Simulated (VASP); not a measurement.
# Si (P6/mmm) in VASP: further runs

Runs on Si. Level: LDA. Tasks: single point.

All numbers are computed with VASP 6.6.1; they aren't measurements. Logs are shortened: lines on timing, memory, paths and dates and some standing lists are left out, and cuts for length are marked.

## Step 1: The cell of the first run

The structure is hexagonal, space group P6/mmm (No. 191). Conventional cell: a = 2.699 Å, b = 2.699 Å, c = 2.466 Å, α = 90.00°, β = 90.00°, γ = 120.00°. Si (site symmetry 6/mmm) is surrounded by 8 Si at 2.47 to 2.70 Å.

This isn't the form of Si at room conditions, which is diamond.

## Step 2: Single point, LDA (strain +0.030 along x and y, +0.000 along z, atoms carried along)

File INCAR:

```
SYSTEM = Si
ALGO     = Normal         ! electronic algorithm
EDIFF    = 1E-7           ! SCF threshold, eV
ENCUT    = 520            ! plane-wave cutoff, eV
GGA      = CA             ! functional
ISIF     = 2              ! what is computed and relaxed
ISMEAR   = 0              ! smearing method
LASPH    = .TRUE.         ! aspherical terms in the spheres
LCHARG   = .TRUE.         ! write CHGCAR
LELF     = .TRUE.         ! ELF
LREAL    = .FALSE.        ! projectors in reciprocal space
LVHAR    = .TRUE.       
LWAVE    = .FALSE.        ! write WAVECAR
NBANDS   = 8              ! bands
NELM     = 60             ! most SCF steps
PREC     = Accurate       ! precision mode
SIGMA    = 0.15           ! smearing width, eV
```

File KPOINTS:

```
k-points
0
G
  24 24 20
  0 0 0
```

File POSCAR:

```
Si
1.0
    2.6991590993      0.0000000000      0.0000000000
   -1.3495795497      2.3375403489      0.0000000000
    0.0000000000      0.0000000000      2.4663543900
Si
1
Direct
    0.0000000000      0.0000000000      0.0000000000
```

Potentials or basis: VASP PAW LDA potentials, release 64 (Si).

The run is started by

```sh
> cat potpaw_LDA.64/Si/POTCAR > POTCAR
> mpirun -np 1 vasp_std > vasp.out
```

OUTCAR:

```text
SYSTEM = Si
   EDIFF = 1E-7
   ENCUT = 520
   GGA = CA
   ISIF = 2
   ISMEAR = 0
   LASPH = .TRUE.
   LREAL = .FALSE.
   NELM = 60
   PREC = Accurate

 ion  position               nearest neighbor table
   1  0.000  0.000  0.000-

  LATTYP: Found a hexagonal cell.
 ALAT       =     2.6991590993
 C/A-ratio  =     0.9137491712

  Lattice vectors:

 A1 = (   2.6991590993,   0.0000000000,   0.0000000000)
 A2 = (  -1.3495795497,   2.3375403489,   0.0000000000)
 A3 = (   0.0000000000,   0.0000000000,   2.4663543900)

Analysis of symmetry for initial positions (statically):
=====================================================================
 Subroutine PRICEL returns:
 Original cell was already a primitive cell.

 Routine SETGRP: Setting up the symmetry group for a
 hexagonal supercell.

 Subroutine GETGRP returns: Found 24 space group operations
 (whereof 24 operations were pure point group operations)
 out of a pool of 24 trial point group operations.

The static configuration has the point symmetry D_6h.

Analysis of symmetry for dynamics (positions and initial velocities):
=====================================================================
 Subroutine PRICEL returns:
 Original cell was already a primitive cell.

 Routine SETGRP: Setting up the symmetry group for a
 hexagonal supercell.

 Subroutine GETGRP returns: Found 24 space group operations
 (whereof 24 operations were pure point group operations)
 out of a pool of 24 trial point group operations.

The dynamic configuration has the point symmetry D_6h.

 Subroutine INISYM returns: Found 24 space group operations
 (whereof 24 operations are pure point group operations),
 and found     1 'primitive' translations

----------------------------------------------------------------------------------------

                                     Primitive cell

  volume of cell :      15.5612

  direct lattice vectors                    reciprocal lattice vectors
     2.699159099  0.000000000  0.000000000     0.370485756  0.213900051  0.000000000
    -1.349579550  2.337540349  0.000000000     0.000000000  0.427800102  0.000000000
     0.000000000  0.000000000  2.466354390     0.000000000  0.000000000  0.405456736

  length of vectors
     2.699159099  2.699159099  2.466354390     0.427800102  0.427800102  0.405456736

  position of ions in fractional coordinates (direct lattice)
     0.000000000  0.000000000  0.000000000

  ion indices of the primitive-cell ions
   primitive index   ion index
                 1           1

----------------------------------------------------------------------------------------

 KPOINTS: k-points

Automatic generation of k-mesh.
 Grid dimensions read from file:
 generate k-points for:   24   24   20

 Generating k-lattice:

  Cartesian coordinates                     Fractional coordinates (reciprocal lattice)
     0.015436907  0.008912502  0.000000000     0.041666667  0.000000000  0.000000000
     0.000000000  0.017825004  0.000000000     0.000000000  0.041666667  0.000000000
     0.000000000  0.000000000  0.020272837     0.000000000  0.000000000  0.050000000

  Length of vectors
     0.017825004  0.017825004  0.020272837

  Shift w.r.t. Gamma in fractional coordinates (k-lattice)
     0.000000000  0.000000000  0.000000000

 Subroutine IBZKPT returns following result:
 ===========================================

 Found    671 irreducible k-points:

 Following reciprocal coordinates:
            Coordinates               Weight
  0.000000  0.000000  0.000000      1.000000
  0.041667  0.000000  0.000000      6.000000
  0.083333 -0.000000  0.000000      6.000000
  0.125000  0.000000  0.000000      6.000000
  0.166667  0.000000  0.000000      6.000000
  0.208333  0.000000  0.000000      6.000000
[... 16 lines left out ...]
  0.416667  0.041667  0.000000     12.000000
  0.458333  0.041667  0.000000     12.000000
 [... further k-points ...]
   k-points           NKPTS =    671   k-points in BZ     NKDIM =    671   number of bands    NBANDS=      8
   number of dos      NEDOS =    301   number of ions     NIONS =      1
   total plane-waves  NPLWV =   7200
   dimension x,y,z NGX =    20 NGY =   20 NGZ =   18
   dimension x,y,z NGXF=    40 NGYF=   40 NGZF=   36
   ions per type =               1
   NGX,Y,Z   is equivalent  to a cutoff of  12.32, 12.32, 12.13 a.u.
   NGXF,Y,Z  is equivalent  to a cutoff of  24.64, 24.64, 24.27 a.u.
 SYSTEM =  Si
   PREC   = accura    normal or accurate (medium, high low for compatibility)
   ISTART =      0    job   : 0-new  1-cont  2-samecut
   ICHARG =      2    charge: 1-file 2-atom 10-const
   ISPIN  =      1    spin polarized calculation?
   LNONCOLLINEAR =      F non collinear calculations
   LSORBIT =      F    spin-orbit coupling
   LASPH  =      T    aspherical Exc in radial PAW
   ENCUT  =  520.0 eV  38.22 Ry    6.18 a.u.   5.02  5.02  4.59*2*pi/ulx,y,z
   NELM   =     60;   NELMIN=  2; NELMDL= -5     # of ELM steps
   EDIFF  = 0.1E-06   stopping-criterion for ELM
   LREAL  =      F    real-space projection
   EDIFFG = 0.1E-05   stopping-criterion for IOM
   NSW    =      0    number of steps for IOM
   IBRION =     -1    ionic relax: 0-MD 1-quasi-New 2-CG
   NFREE  =      0    steps in history (QN), initial steepest desc. (CG)
   ISIF   =      2    stress and relaxation
   ISYM   =      2    0-nonsym 1-usesym 2-fastsym
   POTIM  = 0.5000    time-step for ionic-motion
   TEBEG  =    0.0;   TEEND  =   0.0 temperature during run
   PSTRESS=    0.0 pullay stress
   NELECT =       4.0000    total number of electrons
   NUPDOWN=      -1.0000    fix difference up-down
   EMIN   =  10.00;   EMAX   =-10.00  energy-range for DOS
   EFERMI =   0.00;   METHOD = LEGACY
   ISMEAR =     0;   SIGMA  =   0.15  broadening in eV -4-tet -1-fermi 0-gaus
   EFERMI_NEDOS =   21; number of points for ismear=-14 and -15
   IALGO  =     38    algorithm
   IMIX   =      4    mixing-type and parameters
     AMIX     =   0.40;   BMIX     =  1.00
     AMIX_MAG =   1.60;   BMIX_MAG =  1.00
  volume/ion in A,a.u.               =      15.56       105.01
  Fermi-wavevector in a.u.,A,eV,Ry     =   1.040911  1.967037 14.741868  1.083497
  Thomas-Fermi vector in A             =   2.175509
   LORBIT       =      0    0 simple, 1 ext, 2 COOP (PROOUT), +10 PAW based schemes
   GGA     = CA    functional components
   LHFCALC =     F    Hartree Fock is set to
   AEXX    =    0.0000 exact exchange contribution
   IVDW    =     0    specifies the selected vdW correction
   LEPSILON=     F    determine dielectric tensor
   LRPA    =     F    only Hartree local field effects (RPA)
 non-spin polarized calculation
 Gauss-broadening in eV      SIGMA  =   0.15
  energy-cutoff  :      520.00
  volume of cell :       15.56
 maximum number of plane-waves:       435
 NGX is ok and might be reduce to    20
   NGX =  9   NGY =  9   NGZ =  9

 number of electron       4.0000000 magnetization

 Free energy of the ion-electron system (eV)
  ---------------------------------------------------
  ext. energy  EPLUGINS =         0.00000000
  ---------------------------------------------------
  free energy    TOTEN  =        -5.71437015 eV

  energy without entropy =       -5.70938023  energy(sigma->0) =       -5.71187519

 E-fermi :   8.9347     XC(G=0): -10.9141

 val. band max:        8.9292680267   @ k =   0.4167   0.0000   0.5000
 cond. band min:       8.9353467631   @ k =   0.2500   0.0833   0.2500
 fundamental gap:      0.0060787364
 Fermi energy:         8.9346549776

 k-point     1 :       0.0000    0.0000    0.0000
  band No.  band energies     occupation
      1      -4.6681      2.00000
      2      16.6436      0.00000
      3      17.3121      0.00000
      4      17.9810      0.00000
      5      17.9810      0.00000
      6      20.6351      0.00000
      7      20.6351      0.00000
      8      25.9268      0.00000

 k-point     2 :       0.0417    0.0000    0.0000
  band No.  band energies     occupation
      1      -4.6225      2.00000
      2      16.2445      0.00000
      3      17.3497      0.00000
      4      17.7039      0.00000
      5      17.9749      0.00000
      6      20.5685      0.00000
      7      20.9919      0.00000
      8      26.4241      0.00000

 k-point     3 :       0.0833   -0.0000    0.0000
  band No.  band energies     occupation
      1      -4.4856      2.00000
      2      15.2543      0.00000
      3      17.1169      0.00000
      4      17.4626      0.00000
      5      17.8493      0.00000
      6      20.5166      0.00000
      7      21.8176      0.00000
      8      27.5145      0.00000

 k-point     4 :       0.1250    0.0000    0.0000
  band No.  band energies     occupation
      1      -4.2579      2.00000
      2      13.9509      0.00000
      3      16.4692      0.00000
      4      17.5686      0.00000
      5      17.6503      0.00000
      6      20.6174      0.00000
      7      22.8617      0.00000
      8      28.2027      0.00000

 k-point     5 :       0.1667    0.0000    0.0000
  band No.  band energies     occupation
      1      -3.9396      2.00000
      2      12.5092      0.00000
      3      15.8478      0.00000
      4      17.1972      0.00000
      5      17.9119      0.00000
      6      20.8688      0.00000
      7      24.0348      0.00000
      8      28.9245      0.00000
[... 177 lines left out ...]
 k-point    22 :       0.3750    0.0417    0.0000
  band No.  band energies     occupation
      1      -0.5935      2.00000
      2       4.8417      2.00000
      3      12.8356      0.00000
      4      16.2130      0.00000
      5      20.5418      0.00000
      6      23.9780      0.00000
      7      25.8933      0.00000
      8      29.4790      0.00000

 k-point    23 :       0.4167    0.0417    0.0000
  band No.  band energies     occupation
      1       0.2542      2.00000
      2       3.6728      2.00000
      3      12.6748      0.00000
      4      16.0740      0.00000
      5      21.1010      0.00000
      6      24.6651      0.00000
      7      25.0778      0.00000
      8      28.7518      0.00000

 k-point    24 :       0.4583    0.0417    0.0000
  band No.  band energies     occupation
      1       1.0586      2.00000
      2       2.7073      2.00000
      3      12.5943      0.00000
      4      16.0037      0.00000
      5      21.4965      0.00000
      6      24.5530      0.00000
      7      25.1658      0.00000
      8      28.1963      0.00000

 [... further k-points ...]

------------------------ aborting loop because EDIFF is reached ----------------------------------------

  FORCE on cell =-STRESS in cart. coord.  units (eV):
  Direction    XX          YY          ZZ          XY          YZ          ZX
  --------------------------------------------------------------------------------------
  -------------------------------------------------------------------------------------
  Total       -0.7498862     -0.7498862     -0.3183394      0.0000000     -0.0000000      0.0000000
  in kB      -77.2080964    -77.2080964    -32.7761427      0.0000000     -0.0000000      0.0000000
  external PRESSURE =     -62.3974451 kB  Pullay stress =       0.0000000 kB

 VOLUME and BASIS-vectors are now :
 -----------------------------------------------------------------------------
  energy-cutoff  :      520.00
  volume of cell :       15.56
      direct lattice vectors                 reciprocal lattice vectors
     2.699159099  0.000000000  0.000000000     0.370485756  0.213900051  0.000000000
    -1.349579550  2.337540349  0.000000000     0.000000000  0.427800102  0.000000000
     0.000000000  0.000000000  2.466354390     0.000000000  0.000000000  0.405456736

 POSITION                                       TOTAL-FORCE (eV/Angst)
 -----------------------------------------------------------------------------------
      0.00000      0.00000      0.00000         0.000000      0.000000      0.000000
 -----------------------------------------------------------------------------------
    total drift:                               -0.000000     -0.000000      0.000000

  FREE ENERGIE OF THE ION-ELECTRON SYSTEM (eV)
  ---------------------------------------------------
  free  energy   TOTEN  =        -5.7143701476 eV

  energy  without entropy=       -5.7093802267  energy(sigma->0) =       -5.71187519
```

It took 42 s on 1 thread of Intel Xeon Platinum 8488C (Sapphire Rapids), shared host; peak memory 0.16 GiB.

What came out:

```
Free energy            : -5.7144 eV
Pressure               : -6.2 GPa
Band gap on the k mesh : none (metal or under the smearing width)
```

Stress tensor (GPa, compression positive):
```
-7.72  0.00  0.00
 0.00 -7.72  0.00
 0.00  0.00 -3.28
```

## Step 3: Single point, LDA (strain +0.015 along x and y, +0.030 along z, atoms carried along)

File INCAR:

```
SYSTEM = Si
PREC = Accurate
ENCUT = 520
EDIFF = 1E-6
ISMEAR = 0
SIGMA = 0.15
LREAL = .FALSE.
LASPH = .TRUE.
NELM = 100
ALGO = Normal
ISIF = 2
LWAVE = .FALSE.
LCHARG = .FALSE.
GGA = CA
NBANDS = 8
```

File KPOINTS:

```
Automatic mesh
0
G
  24 24 20
  0 0 0
```

File POSCAR:

```
Si
1.0
    2.6598509571      0.0000000000      0.0000000000
   -1.3299254786      2.3034984991      0.0000000000
    0.0000000000      0.0000000000      2.5403450217
Si
1
Direct
    0.0000000000      0.0000000000      0.0000000000
```

Potentials or basis: VASP PAW LDA potentials, release 64 (Si).

The run is started by

```sh
> cat potpaw_LDA.64/Si/POTCAR > POTCAR
> mpirun -np 1 vasp_std > vasp.out
```

OUTCAR:

```text
SYSTEM = Si
   PREC = Accurate
   ENCUT = 520
   EDIFF = 1E-6
   ISMEAR = 0
   LREAL = .FALSE.
   LASPH = .TRUE.
   NELM = 100
   ISIF = 2
   GGA = CA

 ion  position               nearest neighbor table
   1  0.000  0.000  0.000-

  LATTYP: Found a hexagonal cell.
 ALAT       =     2.6598509571
 C/A-ratio  =     0.9550704392

  Lattice vectors:

 A1 = (   2.6598509571,   0.0000000000,   0.0000000000)
 A2 = (  -1.3299254786,   2.3034984991,   0.0000000000)
 A3 = (   0.0000000000,   0.0000000000,   2.5403450217)

[... 436 lines left out ...]
      1       1.3249      2.00000
      2       2.7894      2.00000
      3      13.0431      0.00000
      4      16.4055      0.00000
      5      20.4606      0.00000
      6      23.4295      0.00000
      7      24.8929      0.00000
      8      27.0891      0.00000

 [... further k-points ...]
[... 5 lines left out ...]
  --------------------------------------------------------------------------------------
  -------------------------------------------------------------------------------------
  Total       -0.5015198     -0.5015198     -0.9295453      0.0000000      0.0000000      0.0000000
  in kB      -51.6250765    -51.6250765    -95.6848558      0.0000000      0.0000000      0.0000000
  external PRESSURE =     -66.3116696 kB  Pullay stress =       0.0000000 kB

 VOLUME and BASIS-vectors are now :
 -----------------------------------------------------------------------------
  energy-cutoff  :      520.00
  volume of cell :       15.56
      direct lattice vectors                 reciprocal lattice vectors
     2.659850957  0.000000000  0.000000000     0.375960915  0.217061136  0.000000000
    -1.329925479  2.303498499  0.000000000     0.000000000  0.434122271  0.000000000
     0.000000000  0.000000000  2.540345022     0.000000000  0.000000000  0.393647316

 POSITION                                       TOTAL-FORCE (eV/Angst)
 -----------------------------------------------------------------------------------
      0.00000      0.00000      0.00000        -0.000000      0.000000      0.000000
 -----------------------------------------------------------------------------------
    total drift:                               -0.000000     -0.000000      0.000000

  FREE ENERGIE OF THE ION-ELECTRON SYSTEM (eV)
  ---------------------------------------------------
  free  energy   TOTEN  =        -5.7150847050 eV

  energy  without entropy=       -5.7105897342  energy(sigma->0) =       -5.71283722
```

stdout:

```text
POSCAR found type information on POSCAR Si
 POSCAR found :  1 types and       1 ions
 scaLAPACK will be used
 LDA part: xc-table for (Slater(with rela. corr.)+CA(PZ))
 , standard interpolation
 POSCAR, INCAR and KPOINTS ok, starting setup
 FFT: planning ... GRIDC
 FFT: planning ... GRID_SOFT
 FFT: planning ... GRID
 WAVECAR not read
 entering main loop
```

It took 32 s on 1 thread of Intel Xeon Platinum 8488C (Sapphire Rapids), shared host; peak memory 0.17 GiB.

What came out:

```yaml
Free_energy: -5.7151 eV
Pressure: -6.6 GPa
Band_gap_on_the_k_mesh: none (metal or under the smearing width)
```

Levels at points of the mesh, in eV from the Fermi level:
```
           k point  band 1  band 2  band 3  band 4  band 5  band 6  band 7
(0.00, 0.00, 0.00)  -13.60    7.09    7.33    9.85    9.85   12.16   12.16
(0.50, 0.00, 0.00)   -7.39   -6.41    4.99    6.59   11.60   14.40   16.06
(0.00, 0.00, 0.50)   -9.18   -6.81   12.94   12.94   14.61   14.61   16.30
(0.50, 0.00, 0.50)   -2.93   -2.25   -1.92    1.72    8.19   11.77   12.34
```

(Part 1 of 2 ends here.)
